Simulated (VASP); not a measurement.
# Si (Fmmm) in VASP: a series of runs

Runs on Si. Level: r2SCAN. Tasks: single point.

Program: VASP 6.6.1. These are calculated values, not measurements. Logs are shortened: lines on timing, memory, paths and dates and some standing lists are left out, and cuts for length are marked.

**1. The cell of the first run**

Symmetry: Fmmm, No. 69, orthorhombic system. Conventional cell: a = 3.844 Å, b = 9.411 Å, c = 9.411 Å, α = 90.00°, β = 90.00°, γ = 90.00°. Si (site symmetry mm2) has 4 Si at 2.21 to 2.39 Å within 2.9 Å. Si (site symmetry m2m) has 5 Si at 2.39 to 3.12 Å within 3.2 Å.

**2. Single point, r2SCAN (atoms displaced along a vibrational mode)**

The input, POSCAR:

```
Si
1.0
   -3.3273296544      3.3273296544      1.9218805215
    3.3273296544     -3.3273296544      1.9218805215
    3.3273296544      3.3273296544     -1.9218805215
Si
4
Direct
    0.1915040873      0.1915040873      0.3830081745
    0.8084959127      0.8084959127      0.6169918255
    0.1660023118      0.8339976882      0.0000000000
    0.8339976882      0.1660023118      0.0000000000
```

The input, INCAR.step1:

```
PREC = Accurate
ENCUT = 520
ISMEAR = 0
SIGMA = 0.05
LREAL = False
LASPH = True
NELM = 80
NBANDS = 16
GGA = PE
ALGO = Normal
EDIFF = 1E-4
LWAVE = True
LCHARG = False
```

The input, INCAR.step2:

```
PREC = Accurate
ENCUT = 520
EDIFF = 1E-7
ISMEAR = 0
SIGMA = 0.05
LREAL = False
LASPH = True
NELM = 80
ALGO = Normal
ISIF = 2
LWAVE = False
LCHARG = True
METAGGA = R2SCAN
LMIXTAU = True
LELF = True
LVHAR = True
NBANDS = 16
ISTART = 1
```

The input, KPOINTS:

```
Automatic mesh
0
Gamma
  10 10 10
```

Potentials or basis: VASP PAW PBE potentials, release 64 (Si).

On the command line:

```sh
> cat potpaw_PBE.64/Si/POTCAR > POTCAR
> cp INCAR.step1 INCAR
> mpirun -np 1 vasp_std > vasp.out
> cp INCAR.step2 INCAR
> mpirun -np 1 vasp_std > vasp.out
```

OUTCAR:

```text
PREC = Accurate
   ENCUT = 520
   EDIFF = 1E-7
   ISMEAR = 0
   LREAL = False
   LASPH = True
   NELM = 80
   ISIF = 2
   METAGGA = R2SCAN
   ISTART = 1

 ion  position               nearest neighbor table
   1  0.192  0.192  0.383-   2 2.21   2 2.21   3 2.39   4 2.39
   2  0.808  0.808  0.617-   1 2.21   1 2.21   4 2.39   3 2.39
   3  0.166  0.834  0.000-   1 2.39   2 2.39   4 2.49   4 2.49   4 3.12
   4  0.834  0.166  0.000-   1 2.39   2 2.39   3 2.49   3 2.49   3 3.12

  LATTYP: Found a body centered tetragonal cell.
 ALAT       =     6.6546593088
 C/A-ratio  =     0.5776044820

  Lattice vectors:

 A1 = (  -3.3273296544,   3.3273296544,   1.9218805215)
 A2 = (   3.3273296544,  -3.3273296544,   1.9218805215)
 A3 = (   3.3273296544,   3.3273296544,  -1.9218805215)

Analysis of symmetry for initial positions (statically):
=====================================================================
 Subroutine PRICEL returns:
 Original cell was already a primitive cell.

 Routine SETGRP: Setting up the symmetry group for a
 body centered tetragonal supercell.

 Subroutine GETGRP returns: Found  8 space group operations
 (whereof  8 operations were pure point group operations)
 out of a pool of 16 trial point group operations.

The static configuration has the point symmetry D_2h.

Analysis of symmetry for dynamics (positions and initial velocities):
=====================================================================
 Subroutine PRICEL returns:
 Original cell was already a primitive cell.

 Routine SETGRP: Setting up the symmetry group for a
 body centered tetragonal supercell.

 Subroutine GETGRP returns: Found  8 space group operations
 (whereof  8 operations were pure point group operations)
 out of a pool of 16 trial point group operations.

The dynamic configuration has the point symmetry D_2h.

 Subroutine INISYM returns: Found  8 space group operations
 (whereof  8 operations are pure point group operations),
 and found     1 'primitive' translations

----------------------------------------------------------------------------------------

                                     Primitive cell

  volume of cell :      85.1095

  direct lattice vectors                    reciprocal lattice vectors
    -3.327329654  3.327329654  1.921880522     0.000000000  0.150270653  0.260161854
[... 91 lines left out ...]
   LREAL  =      F    real-space projection
   EDIFFG = 0.1E-05   stopping-criterion for IOM
   NSW    =      0    number of steps for IOM
   IBRION =     -1    ionic relax: 0-MD 1-quasi-New 2-CG
   NFREE  =      0    steps in history (QN), initial steepest desc. (CG)
   ISIF   =      2    stress and relaxation
   ISYM   =      2    0-nonsym 1-usesym 2-fastsym
   POTIM  = 0.5000    time-step for ionic-motion
   TEBEG  =    0.0;   TEEND  =   0.0 temperature during run
   PSTRESS=    0.0 pullay stress
   NELECT =      16.0000    total number of electrons
   NUPDOWN=      -1.0000    fix difference up-down
   EMIN   =  10.00;   EMAX   =-10.00  energy-range for DOS
   EFERMI =   0.00;   METHOD = LEGACY
   ISMEAR =     0;   SIGMA  =   0.05  broadening in eV -4-tet -1-fermi 0-gaus
   EFERMI_NEDOS =   21; number of points for ismear=-14 and -15
   IALGO  =     38    algorithm
   IMIX   =      4    mixing-type and parameters
     AMIX     =   0.40;   BMIX     =  1.00
     AMIX_MAG =   1.60;   BMIX_MAG =  1.00
  volume/ion in A,a.u.               =      21.28       143.59
  Fermi-wavevector in a.u.,A,eV,Ry     =   0.937826  1.772234 11.966557  0.879517
  Thomas-Fermi vector in A             =   2.064976
   LORBIT       =      0    0 simple, 1 ext, 2 COOP (PROOUT), +10 PAW based schemes
   METAGGA = R2SCAN    functional components
   LHFCALC =     F    Hartree Fock is set to
   AEXX    =    0.0000 exact exchange contribution
   IVDW    =     0    specifies the selected vdW correction
   LEPSILON=     F    determine dielectric tensor
   LRPA    =     F    only Hartree local field effects (RPA)
 non-spin polarized calculation
 Gauss-broadening in eV      SIGMA  =   0.05
  energy-cutoff  :      520.00
  volume of cell :       85.11
 maximum number of plane-waves:      2319
 NGX is ok and might be reduce to    40
   NGX = 19   NGY = 19   NGZ = 19

 number of electron      16.0000000 magnetization

 Free energy of the ion-electron system (eV)
  ---------------------------------------------------
  ext. energy  EPLUGINS =         0.00000000
  ---------------------------------------------------
  free energy    TOTEN  =       -34.13132206 eV

  energy without entropy =      -34.13108233  energy(sigma->0) =      -34.13120220

 E-fermi :   5.7329     XC(G=0):  -9.5395

 val. band max:        5.6003444275   @ k =  -0.4000   0.5000   0.4000
 cond. band min:       5.7471500030   @ k =  -0.1000  -0.2000   0.1000
 fundamental gap:      0.1468055755
 Fermi energy:         5.7329324524

 k-point     1 :       0.0000    0.0000    0.0000
  band No.  band energies     occupation
      1      -7.3779      2.00000
      2      -2.7622      2.00000
      3      -0.5316      2.00000
      4      -0.4002      2.00000
      5       1.4238      2.00000
      6       2.7224      2.00000
[... 433 lines left out ...]
      3      -0.3822      2.00000
      4      -0.3473      2.00000
      5       1.6677      2.00000
      6       2.6802      2.00000
[... 8 lines left out ...]
     15      11.2082      0.00000
     16      12.9116      0.00000

 [... further k-points ...]

------------------------ aborting loop because EDIFF is reached ----------------------------------------

  FORCE on cell =-STRESS in cart. coord.  units (eV):
  Direction    XX          YY          ZZ          XY          YZ          ZX
  --------------------------------------------------------------------------------------
  -------------------------------------------------------------------------------------
  Total       -0.4888368     -0.4888368      1.8556496      1.7103273      0.0000000      0.0000000
  in kB       -9.2023004     -9.2023004     34.9324066     32.1967310      0.0000000      0.0000000
  external PRESSURE =       5.5092686 kB  Pullay stress =       0.0000000 kB

 VOLUME and BASIS-vectors are now :
 -----------------------------------------------------------------------------
  energy-cutoff  :      520.00
  volume of cell :       85.11
      direct lattice vectors                 reciprocal lattice vectors
    -3.327329654  3.327329654  1.921880522     0.000000000  0.150270653  0.260161854
     3.327329654 -3.327329654  1.921880522     0.150270653  0.000000000  0.260161854
     3.327329654  3.327329654 -1.921880522     0.150270653  0.150270653  0.000000000

 POSITION                                       TOTAL-FORCE (eV/Angst)
 -----------------------------------------------------------------------------------
      1.27439      1.27439      0.00000        -1.611999     -1.611999      0.000000
      2.05294      2.05294      1.92188         1.611999      1.611999     -0.000000
      2.22264     -2.22264      1.92188        -1.258040      1.258040      0.000000
     -2.22264      2.22264      1.92188         1.258040     -1.258040      0.000000
 -----------------------------------------------------------------------------------
    total drift:                                0.000000      0.000000     -0.000000

  FREE ENERGIE OF THE ION-ELECTRON SYSTEM (eV)
  ---------------------------------------------------
  free  energy   TOTEN  =       -34.1313220650 eV

  energy  without entropy=      -34.1310823314  energy(sigma->0) =      -34.13120220
```

OSZICAR.step1:

```text
N       E                     dE             d eps       ncg     rms          rms(c)
DAV:   1     0.254321885842E+02    0.25432E+02   -0.58014E+03  5472   0.808E+02
DAV:   2    -0.194285182631E+02   -0.44861E+02   -0.40665E+02  7456   0.118E+02
DAV:   3    -0.212335458051E+02   -0.18050E+01   -0.17861E+01  7448   0.222E+01
DAV:   4    -0.212565483108E+02   -0.23003E-01   -0.22998E-01  6952   0.323E+00
DAV:   5    -0.212570150454E+02   -0.46673E-03   -0.46672E-03  7688   0.436E-01    0.688E+00
DAV:   6    -0.209418047606E+02    0.31521E+00   -0.15679E-01  6576   0.192E+00    0.415E+00
DAV:   7    -0.208123366964E+02    0.12947E+00   -0.27241E-01  6928   0.254E+00    0.395E-01
DAV:   8    -0.208152236288E+02   -0.28869E-02   -0.26806E-02  6472   0.890E-01    0.191E-01
DAV:   9    -0.208161052828E+02   -0.88165E-03   -0.16720E-03  7344   0.237E-01    0.101E-01
DAV:  10    -0.208163006896E+02   -0.19541E-03   -0.25154E-04  6800   0.822E-02    0.383E-02
DAV:  11    -0.208163670707E+02   -0.66381E-04   -0.88740E-05  5736   0.520E-02
   1 F= -.20816367E+02 E0= -.20816153E+02  d E =-.429010E-03
```

Wall time 20 min (1 thread of Intel Xeon Platinum 8375C at 2.90GHz (Ice Lake), shared host); peak memory 0.35 GiB.

Results:

```
Free energy            : -34.1313 eV
Pressure               : 0.6 GPa
Largest force          : 2.280 eV/Å
Band gap on the k mesh : zero (bands 8 and 9 overlap by 0.06 eV)
```

Forces on the atoms (eV/Å):
```
Si  -1.612 -1.612  0.000
Si   1.612  1.612  0.000
Si  -1.258  1.258  0.000
Si   1.258 -1.258  0.000
```

Stress tensor (GPa, compression positive):
```
-0.92  3.22  0.00
 3.22 -0.92  0.00
 0.00  0.00  3.49
```

Caveat: the cell differs from its parent crystal (atoms displaced along a vibrational mode); semilocal functionals underestimate gaps, and a narrow one can read as zero; the PAW data sets were made with another functional, which shifts forces and pressure a little.

**3. Single point, r2SCAN (atoms displaced along a vibrational mode)**

The input, POSCAR:

```
Si
1.0
   -3.3273296544      3.3273296544      1.9218805215
    3.3273296544     -3.3273296544      1.9218805215
    3.3273296544      3.3273296544     -1.9218805215
Si
4
Direct
    0.1691900337      0.1691900337      0.3383800675
    0.8308099663      0.8308099663      0.6616199325
    0.1883163653      0.8116836347      0.0000000000
    0.8116836347      0.1883163653      0.0000000000
```

The input, INCAR.step1:

```
PREC = Accurate ; ENCUT = 520
ISMEAR = 0 ; SIGMA = 0.05
LREAL = F ; LASPH = T
NELM = 80 ; NBANDS = 16
GGA = PE ; ALGO = Normal
EDIFF = 1E-4 ; LWAVE = T
LCHARG = F
```

The input, INCAR.step2:

```
PREC = Accurate ; ENCUT = 520
EDIFF = 1E-6 ; ISMEAR = 0
SIGMA = 0.05 ; LREAL = F
LASPH = T ; NELM = 80
ALGO = Normal ; ISIF = 2
LWAVE = F ; LCHARG = T
METAGGA = R2SCAN ; LMIXTAU = T
LELF = T ; LVHAR = T
NBANDS = 16 ; ISTART = 1
```

KPOINTS is that of step 2.

Potentials or basis: VASP PAW PBE potentials, release 64 (Si).

On the command line:

```sh
> cat potpaw_PBE.64/Si/POTCAR > POTCAR
> cp INCAR.step1 INCAR
> mpirun -np 1 vasp_std > vasp.out
> cp INCAR.step2 INCAR
> mpirun -np 1 vasp_std > vasp.out
```

OUTCAR:

```text
PREC = Accurate
   ENCUT = 520
   EDIFF = 1E-6
   ISMEAR = 0
   LREAL = F
   LASPH = T
   NELM = 80
   ISIF = 2
   METAGGA = R2SCAN
   ISTART = 1

 ion  position               nearest neighbor table
   1  0.169  0.169  0.338-   3 2.38   4 2.38   2 2.45   2 2.45
   2  0.831  0.831  0.662-   3 2.38   4 2.38   1 2.45   1 2.45
   3  0.188  0.812  0.000-   4 2.25   4 2.25   2 2.38   1 2.38
   4  0.812  0.188  0.000-   3 2.25   3 2.25   2 2.38   1 2.38

  LATTYP: Found a body centered tetragonal cell.
 ALAT       =     6.6546593088
 C/A-ratio  =     0.5776044820

  Lattice vectors:

 A1 = (  -3.3273296544,   3.3273296544,   1.9218805215)
 A2 = (   3.3273296544,  -3.3273296544,   1.9218805215)
 A3 = (   3.3273296544,   3.3273296544,  -1.9218805215)

Analysis of symmetry for initial positions (statically):
=====================================================================
 Subroutine PRICEL returns:
 Original cell was already a primitive cell.

 Routine SETGRP: Setting up the symmetry group for a
 body centered tetragonal supercell.

 Subroutine GETGRP returns: Found  8 space group operations
 (whereof  8 operations were pure point group operations)
 out of a pool of 16 trial point group operations.

The static configuration has the point symmetry D_2h.

Analysis of symmetry for dynamics (positions and initial velocities):
=====================================================================
 Subroutine PRICEL returns:
 Original cell was already a primitive cell.

 Routine SETGRP: Setting up the symmetry group for a
 body centered tetragonal supercell.

 Subroutine GETGRP returns: Found  8 space group operations
 (whereof  8 operations were pure point group operations)
 out of a pool of 16 trial point group operations.

The dynamic configuration has the point symmetry D_2h.

 Subroutine INISYM returns: Found  8 space group operations
 (whereof  8 operations are pure point group operations),
 and found     1 'primitive' translations
[... 121 lines left out ...]
  Fermi-wavevector in a.u.,A,eV,Ry     =   0.937826  1.772234 11.966557  0.879517
  Thomas-Fermi vector in A             =   2.064976
   LORBIT       =      0    0 simple, 1 ext, 2 COOP (PROOUT), +10 PAW based schemes
   METAGGA = R2SCAN    functional components
   LHFCALC =     F    Hartree Fock is set to
   AEXX    =    0.0000 exact exchange contribution
   IVDW    =     0    specifies the selected vdW correction
   LEPSILON=     F    determine dielectric tensor
   LRPA    =     F    only Hartree local field effects (RPA)
 non-spin polarized calculation
 Gauss-broadening in eV      SIGMA  =   0.05
  energy-cutoff  :      520.00
  volume of cell :       85.11
 maximum number of plane-waves:      2319
 NGX is ok and might be reduce to    40
   NGX = 19   NGY = 19   NGZ = 19

 number of electron      16.0000001 magnetization

 Free energy of the ion-electron system (eV)
  ---------------------------------------------------
  ext. energy  EPLUGINS =         0.00000000
  ---------------------------------------------------
  free energy    TOTEN  =       -34.34671717 eV

  energy without entropy =      -34.34660969  energy(sigma->0) =      -34.34666343

 E-fermi :   5.7434     XC(G=0):  -9.5353

 val. band max:        5.6378204584   @ k =   0.4000  -0.4000   0.5000
 cond. band min:       5.7514374405   @ k =   0.5000   0.5000   0.5000
 fundamental gap:      0.1136169821
 Fermi energy:         5.7434387182

 k-point     1 :       0.0000    0.0000    0.0000
  band No.  band energies     occupation
      1      -7.3292      2.00000
      2      -2.7798      2.00000
      3      -0.5043      2.00000
      4      -0.4073      2.00000
      5       1.4220      2.00000
      6       2.9851      2.00000
[... 433 lines left out ...]
      3      -0.4842      2.00000
      4      -0.4631      2.00000
      5       1.7625      2.00000
      6       2.9746      2.00000
[... 8 lines left out ...]
     15      11.2206      0.00000
     16      12.9981      0.00000

 [... further k-points ...]

------------------------ aborting loop because EDIFF is reached ----------------------------------------

  FORCE on cell =-STRESS in cart. coord.  units (eV):
  Direction    XX          YY          ZZ          XY          YZ          ZX
  --------------------------------------------------------------------------------------
  -------------------------------------------------------------------------------------
  Total       -0.3142047     -0.3142047      1.0047533     -1.3068939      0.0000000      0.0000000
  in kB       -5.9148711     -5.9148711     18.9143749    -24.6021399      0.0000000      0.0000000
  external PRESSURE =       2.3615443 kB  Pullay stress =       0.0000000 kB

 VOLUME and BASIS-vectors are now :
 -----------------------------------------------------------------------------
  energy-cutoff  :      520.00
  volume of cell :       85.11
      direct lattice vectors                 reciprocal lattice vectors
    -3.327329654  3.327329654  1.921880522     0.000000000  0.150270653  0.260161854
     3.327329654 -3.327329654  1.921880522     0.150270653  0.000000000  0.260161854
     3.327329654  3.327329654 -1.921880522     0.150270653  0.150270653  0.000000000

 POSITION                                       TOTAL-FORCE (eV/Angst)
 -----------------------------------------------------------------------------------
      1.12590      1.12590     -0.00000         1.000735      1.000735     -0.000000
      2.20143      2.20143      1.92188        -1.000735     -1.000735      0.000000
      2.07415     -2.07415      1.92188         1.198834     -1.198834     -0.000000
     -2.07415      2.07415      1.92188        -1.198834      1.198834      0.000000
 -----------------------------------------------------------------------------------
    total drift:                               -0.000000     -0.000000     -0.000000

  FREE ENERGIE OF THE ION-ELECTRON SYSTEM (eV)
  ---------------------------------------------------
  free  energy   TOTEN  =       -34.3467171686 eV

  energy  without entropy=      -34.3466096919  energy(sigma->0) =      -34.34666343
```

Run time: 16 min. Hardware: 1 thread of Intel Xeon Platinum 8375C at 2.90GHz (Ice Lake), shared host; peak memory 0.35 GiB.

Results:

```yaml
Free_energy: -34.3467 eV
Pressure: 0.2 GPa
Largest_force: 1.695 eV/Å
Band_gap_on_the_k_mesh: 0.04 eV (least direct gap 0.12 eV)
```

Forces in eV/Å, atoms in the order of the input:
```
Si   1.001  1.001  0.000
Si  -1.001 -1.001  0.000
Si   1.199 -1.199  0.000
Si  -1.199  1.199  0.000
```

Stress tensor (GPa, compression positive):
```
-0.59 -2.46  0.00
-2.46 -0.59  0.00
 0.00  0.00  1.89
```

Caveat: the cell differs from its parent crystal (atoms displaced along a vibrational mode); the smearing spreads over this small gap; semilocal functionals underestimate gaps, and a narrow one can read as zero; the PAW data sets were made with another functional, which shifts forces and pressure a little.

The gap in the log of VASP goes by the Fermi energy; the results here count the filled bands.